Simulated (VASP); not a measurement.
# YHSe (P-6m2) in VASP: G0W0 quasiparticle levels with r2SCAN

Aim: the G0W0 quasiparticle levels of YHSe with r2SCAN.

Program: VASP 6.6.1. These are calculated values, not measurements. Logs are shortened: lines on timing, memory, paths and dates and some standing lists are left out, and cuts for length are marked.

### Step 1. The cell of the first run

The structure is hexagonal, space group P-6m2 (No. 187). Conventional cell: a = 3.839 Å, b = 3.839 Å, c = 3.919 Å, α = 90.00°, β = 90.00°, γ = 120.00°. Y (site symmetry -6m2) has 3 H at 2.22 Å and 6 Se at 2.96 Å within 3.0 Å. Within 3.0 Å of H (site symmetry -6m2) lie 3 Y at 2.22 Å and 6 Se at 2.96 Å. Within 4.0 Å of Se (site symmetry -6m2) lie 6 H at 2.96 Å and 6 Y at 2.96 Å and 8 Se at 3.84 to 3.92 Å.

### Step 2. G0W0 quasiparticle levels, r2SCAN

POSCAR

```
YHSe
1.0
    3.8389301533      0.0000000000      0.0000000000
   -1.9194650767      3.3246110361      0.0000000000
    0.0000000000      0.0000000000      3.9187510057
Y H Se
1 1 1
Direct
    0.0000000000      0.0000000000      0.0000000000
    0.3333333333      0.6666666667      0.0000000000
    0.6666666667      0.3333333333      0.5000000000
```

INCAR.step1

```
PREC = Accurate ; ENCUT = 500
EDIFF = 1E-8 ; ISMEAR = 0
SIGMA = 0.01 ; LREAL = F
LASPH = T ; NELM = 100
ALGO = Normal ; LWAVE = T
LCHARG = F ; METAGGA = R2SCAN
LMIXTAU = T
```

INCAR.step2

```
PREC = Accurate ; ENCUT = 500
EDIFF = 1E-8 ; ISMEAR = 0
SIGMA = 0.01 ; LREAL = F
LASPH = T ; NELM = 1
ALGO = Exact ; LWAVE = T
LCHARG = F ; METAGGA = R2SCAN
LMIXTAU = T ; NBANDS = 197
LOPTICS = T ; ISTART = 1
```

INCAR.step3

```
PREC = Accurate ; ENCUT = 500
EDIFF = 1E-8 ; ISMEAR = 0
SIGMA = 0.01 ; LREAL = F
LASPH = T ; ALGO = EVGW0
LWAVE = F ; LCHARG = F
METAGGA = R2SCAN ; LMIXTAU = T
NELMGW = 1 ; NBANDS = 197
ENCUTGW = 140.0 ; NOMEGA = 48
PRECFOCK = Fast ; ISTART = 1
NBANDSGW = 17
```

KPOINTS

```
Automatic mesh
0
Gamma
  6 6 4
```

Potentials or basis: VASP PAW PBE potentials, release 64 (Y_sv_GW, H_GW, Se_GW).

The run is started by

```
$ cat potpaw_PBE.64/Y_sv_GW/POTCAR potpaw_PBE.64/H_GW/POTCAR potpaw_PBE.64/Se_GW/POTCAR > POTCAR
$ cp INCAR.step1 INCAR
$ mpirun -np 1 vasp_std > vasp.out
$ cp INCAR.step2 INCAR
$ mpirun -np 1 vasp_std > vasp.out
$ cp INCAR.step3 INCAR
$ mpirun -np 1 vasp_std > vasp.out
```

OUTCAR:

```text
PREC = Accurate
   ENCUT = 500
   EDIFF = 1E-8
   ISMEAR = 0
   LREAL = F
   LASPH = T
   METAGGA = R2SCAN
   NELMGW = 1
   ENCUTGW = 140.0
   PRECFOCK = Fast
   ISTART = 1

 ion  position               nearest neighbor table
   1  0.000  0.000  0.000-
   2  0.333  0.667  0.000-
   3  0.667  0.333  0.500-

  LATTYP: Found a hexagonal cell.
 ALAT       =     3.8389301533
 C/A-ratio  =     1.0207924732

  Lattice vectors:

 A1 = (   3.8389301533,   0.0000000000,   0.0000000000)
 A2 = (  -1.9194650767,   3.3246110361,   0.0000000000)
 A3 = (   0.0000000000,   0.0000000000,   3.9187510057)

Analysis of symmetry for initial positions (statically):
=====================================================================
 Subroutine PRICEL returns:
 Original cell was already a primitive cell.

 Routine SETGRP: Setting up the symmetry group for a
 hexagonal supercell.

 Subroutine GETGRP returns: Found 12 space group operations
 (whereof 12 operations were pure point group operations)
 out of a pool of 24 trial point group operations.

The static configuration has the point symmetry D_3h.

Analysis of symmetry for dynamics (positions and initial velocities):
=====================================================================
 Subroutine PRICEL returns:
 Original cell was already a primitive cell.

 Routine SETGRP: Setting up the symmetry group for a
 hexagonal supercell.

 Subroutine GETGRP returns: Found 12 space group operations
 (whereof 12 operations were pure point group operations)
 out of a pool of 24 trial point group operations.

The dynamic configuration has the point symmetry D_3h.

 Subroutine INISYM returns: Found 12 space group operations
 (whereof 12 operations are pure point group operations),
 and found     1 'primitive' translations

----------------------------------------------------------------------------------------

                                     Primitive cell

  volume of cell :      50.0148

  direct lattice vectors                    reciprocal lattice vectors
     3.838930153  0.000000000  0.000000000     0.260489241  0.150393533  0.000000000
    -1.919465077  3.324611036  0.000000000     0.000000000  0.300787066  0.000000000
     0.000000000  0.000000000  3.918751006     0.000000000  0.000000000  0.255183348

  length of vectors
     3.838930153  3.838930153  3.918751006     0.300787066  0.300787066  0.255183348

  position of ions in fractional coordinates (direct lattice)
     0.000000000  0.000000000  0.000000000
     0.333333333  0.666666667  0.000000000
     0.666666667  0.333333333  0.500000000

  ion indices of the primitive-cell ions
   primitive index   ion index
                 1           1
                 2           2
                 3           3

----------------------------------------------------------------------------------------

 KPOINTS: Automatic mesh

Automatic generation of k-mesh.
 Grid dimensions read from file:
 generate k-points for:    6    6    4

 Generating k-lattice:

  Cartesian coordinates                     Fractional coordinates (reciprocal lattice)
     0.043414873  0.025065589  0.000000000     0.166666667  0.000000000  0.000000000
     0.000000000  0.050131178  0.000000000     0.000000000  0.166666667  0.000000000
     0.000000000  0.000000000  0.063795837     0.000000000  0.000000000  0.250000000

  Length of vectors
     0.050131178  0.050131178  0.063795837

  Shift w.r.t. Gamma in fractional coordinates (k-lattice)
     0.000000000  0.000000000  0.000000000

 Subroutine IBZKPT returns following result:
 ===========================================

 Found     21 irreducible k-points:

 Following reciprocal coordinates:
            Coordinates               Weight
  0.000000  0.000000  0.000000      1.000000
  0.166667 -0.000000  0.000000      6.000000
  0.333333 -0.000000  0.000000      6.000000
  0.500000 -0.000000  0.000000      3.000000
  0.166667  0.166667  0.000000      6.000000
  0.333333  0.166667  0.000000     12.000000
[... 13 lines left out ...]
  0.333333  0.166667  0.500000     12.000000
  0.333333  0.333333  0.500000      2.000000
   k-points           NKPTS =     21   k-points in BZ     NKDIM =    144   number of bands    NBANDS=    197
   number of dos      NEDOS =    301   number of ions     NIONS =      3
   total plane-waves  NPLWV =  23520
   dimension x,y,z NGX =    28 NGY =   28 NGZ =   30
   dimension x,y,z NGXF=    56 NGYF=   56 NGZF=   60
   ions per type =               1   1   1
   NGX,Y,Z   is equivalent  to a cutoff of  12.13, 12.13, 12.73 a.u.
   NGXF,Y,Z  is equivalent  to a cutoff of  24.25, 24.25, 25.45 a.u.
 SYSTEM =  unknown system
   PREC   = accura    normal or accurate (medium, high low for compatibility)
   ISTART =      1    job   : 0-new  1-cont  2-samecut
   ICHARG =      0    charge: 1-file 2-atom 10-const
   ISPIN  =      1    spin polarized calculation?
   LNONCOLLINEAR =      F non collinear calculations
   LSORBIT =      F    spin-orbit coupling
   LASPH  =      T    aspherical Exc in radial PAW
   ENCUT  =  500.0 eV  36.75 Ry    6.06 a.u.   7.00  7.00  7.14*2*pi/ulx,y,z
   NELM   =     60;   NELMIN=  2; NELMDL=  0     # of ELM steps
   EDIFF  = 0.1E-07   stopping-criterion for ELM
   LREAL  =      F    real-space projection
   EDIFFG = 0.1E-06   stopping-criterion for IOM
   NSW    =      0    number of steps for IOM
   IBRION =     -1    ionic relax: 0-MD 1-quasi-New 2-CG
   NFREE  =      0    steps in history (QN), initial steepest desc. (CG)
   ISIF   =      0    stress and relaxation
   ISYM   =      3    0-nonsym 1-usesym 2-fastsym
   POTIM  = 0.5000    time-step for ionic-motion
   TEBEG  =    0.0;   TEEND  =   0.0 temperature during run
   PSTRESS=    0.0 pullay stress
   NELECT =      18.0000    total number of electrons
   NUPDOWN=      -1.0000    fix difference up-down
   EMIN   =  10.00;   EMAX   =-10.00  energy-range for DOS
   EFERMI =   0.00;   METHOD = LEGACY
   ISMEAR =     0;   SIGMA  =   0.01  broadening in eV -4-tet -1-fermi 0-gaus
   EFERMI_NEDOS =   21; number of points for ismear=-14 and -15
   IALGO  =     38    algorithm
   IMIX   =      4    mixing-type and parameters
     AMIX     =   0.40;   BMIX     =  1.00
     AMIX_MAG =   1.60;   BMIX_MAG =  1.00
  volume/ion in A,a.u.               =      16.67       112.51
  Fermi-wavevector in a.u.,A,eV,Ry     =   1.164482  2.200552 18.449748  1.356018
  Thomas-Fermi vector in A             =   2.301019
   LORBIT       =      0    0 simple, 1 ext, 2 COOP (PROOUT), +10 PAW based schemes
   METAGGA = R2SCAN    functional components
   LHFCALC =     T    Hartree Fock is set to
   PRECFOCK=fast      Normal, Fast or Accurate (Low or Medium for compatibility)
   ENCUT4O =  -1.0   cutoff for four orbital integrals eV
   NKREDX  =     1    reduce k-point grid by
   NKREDY  =     1    reduce k-point grid by
   NKREDZ  =     1    reduce k-point grid by
   AEXX    =    1.0000 exact exchange contribution
   HFSCREEN=    0.0000 screening length (either q_TF or 0.3 A-1)
   HFSCREENC=   0.0000 screening length for correlation (either q_TF or 0.3 A-1)
   ENCUTFOCK=  -1.0 apply spherical cutoff to Coloumb kernel
   IVDW    =     0    specifies the selected vdW correction
   LEPSILON=     F    determine dielectric tensor
   LRPA    =     F    only Hartree local field effects (RPA)
   LRPAFORCE           =     F    calculate RPA forces
   ENCUTGW             = 140.0    cutoff for response function in eV
   ENCUTGWSOFT         = 112.0    soft cutoff for Coulomb kernel in GW response function in eV
   ENCUTLF             =  -1.0    cutoff for local field effects
   NELMGW              =     1    number of iterations in solving QP/BSE equation
   NELMHF              =     1    number of iterations in the inner HF iteration
   NKREDLFX            =     1    NKREDLFY  =   1   NKREDLFZ  =   1
 non-spin polarized calculation
 Gauss-broadening in eV      SIGMA  =   0.01
  energy-cutoff  :      500.00
  volume of cell :       50.01
 maximum number of plane-waves:      1282
 NGX is ok and might be reduce to    28
  NGX = 16; NGY = 16; NGZ = 16
   NGX = 13   NGY = 13   NGZ = 15
 maximum number of plane-waves:       199

 QP shifts <psi_nk| G(iteration)W_0 |psi_nk>: iteration 1
 for sc-GW calculations column KS-energies equals QP-energies in previous step
 and V_xc(KS)=  KS-energies - (<T + V_ion + V_H > + <T+V_H+V_ion>^1  + <V_x>^1)

 k-point   1 :       0.0000    0.0000    0.0000
  band No.  KS-energies  QP-energies   sigma(KS)   V_xc(KS)     V^pw_x(r,r')   Z            occupation Imag(sigma)

      1     -37.8143     -37.6694     -20.7150     -20.9547     -31.8742       0.6046       2.0000       1.2601
      2     -17.1261     -17.9526     -19.8389     -18.6845     -25.2264       0.7160       2.0000       0.5336
      3     -17.0169     -17.8448     -19.9206     -18.7731     -25.2869       0.7214       2.0000       0.5294
      4     -17.0169     -17.8448     -19.9206     -18.7731     -25.2869       0.7214       2.0000       0.5294
      5      -7.8238      -8.0731     -13.6667     -13.3138     -19.9615       0.7063       2.0000       1.3938
      6       2.1497       1.4910     -12.8351     -11.9568     -15.3913       0.7500       2.0000       0.2942
[... 9 lines left out ...]
     16      15.4553      15.5692      -9.8339      -9.9780      -4.8233       0.7906       0.0000      -0.3911
     17      15.4553      15.5692      -9.8339      -9.9780      -4.8233       0.7906       0.0000      -0.3911

 k-point   2 :       0.1667   -0.0000    0.0000
  band No.  KS-energies  QP-energies   sigma(KS)   V_xc(KS)     V^pw_x(r,r')   Z            occupation Imag(sigma)

      1     -37.8094     -37.6622     -20.7190     -20.9619     -31.8759       0.6061       2.0000       1.2618
      2     -17.1153     -17.9405     -19.8473     -18.6972     -25.2271       0.7175       2.0000       0.5277
      3     -17.1018     -17.9255     -19.8234     -18.6729     -25.2553       0.7160       2.0000       0.5763
      4     -17.0329     -17.8610     -19.9059     -18.7563     -25.2796       0.7204       2.0000       0.5334
      5      -7.6003      -7.8438     -13.8021     -13.4592     -19.9909       0.7101       2.0000       1.3360
      6       1.7666       1.1039     -12.7897     -11.9022     -15.5210       0.7467       2.0000       0.3223
[... 9 lines left out ...]
     16      15.8433      15.9226     -10.0090     -10.1092      -4.8273       0.7912       0.0000      -0.4536
     17      16.3565      16.4707     -10.0111     -10.1556      -4.8104       0.7901       0.0000      -0.4594

 k-point   3 :       0.3333   -0.0000    0.0000
  band No.  KS-energies  QP-energies   sigma(KS)   V_xc(KS)     V^pw_x(r,r')   Z            occupation Imag(sigma)
[... 358 lines left out ...]
      1     -37.7868     -37.6309     -20.7382     -20.9904     -31.8829       0.6182       2.0000       1.2698
      2     -17.2528     -18.1023     -19.7139     -18.5249     -25.2146       0.7144       2.0000       0.6354
      3     -17.2359     -18.0621     -19.7149     -18.5528     -25.1745       0.7109       2.0000       0.5801
      4     -17.0999     -17.9242     -19.8379     -18.6878     -25.2406       0.7167       2.0000       0.5497
      5      -6.8412      -7.0369     -14.1231     -13.8487     -20.0259       0.7133       2.0000       1.1794
      6       1.7787       1.1233     -12.7853     -11.9177     -15.3088       0.7554       2.0000       0.2844
[... 9 lines left out ...]
     16      14.0410      14.2257     -10.1773     -10.4133      -5.1887       0.7829       0.0000      -0.3521
     17      16.4707      16.5779     -10.6109     -10.7468      -5.2178       0.7888       0.0000      -0.5377

 k-point  21 :       0.3333    0.3333    0.5000
  band No.  KS-energies  QP-energies   sigma(KS)   V_xc(KS)     V^pw_x(r,r')   Z            occupation Imag(sigma)

      1     -37.7836     -37.6282     -20.7408     -20.9919     -31.8831       0.6190       2.0000       1.2709
      2     -17.2234     -18.0570     -19.7415     -18.5708     -25.1824       0.7121       2.0000       0.5686
      3     -17.2077     -18.0548     -19.7632     -18.5809     -25.2446       0.7165       2.0000       0.6262
      4     -17.1890     -18.0221     -19.7504     -18.5845     -25.1978       0.7146       2.0000       0.5800
      5      -6.8148      -7.0050     -14.1109     -13.8439     -20.0167       0.7126       2.0000       1.1777
      6       1.8393       1.2165     -12.1308     -11.3058     -14.5110       0.7550       2.0000       0.3004
[... 9 lines left out ...]
     16      14.7752      14.7845      -9.1772      -9.1888      -4.5228       0.7994       0.0000      -0.3015
     17      15.7010      15.7211      -9.8060      -9.8314      -4.6331       0.7920       0.0000      -0.4522
```

It took 68 min on 1 thread of Intel Xeon 8259CL, shared host; peak memory 1 GiB.

Results:

| Quantity | Value |
| --- | --- |
| Quasiparticle gap | 2.69 eV |
| Least direct quasiparticle gap | 3.22 eV |
| Band gap of the starting levels on the mesh | 2.06 eV |
| Least direct gap of the starting levels on the mesh | 2.33 eV |

Caveat: the k points lie up to 0.40 Å⁻¹ apart; bands, screening cutoff and mesh are small and nothing is extrapolated, so the quasiparticle values aren't converged.
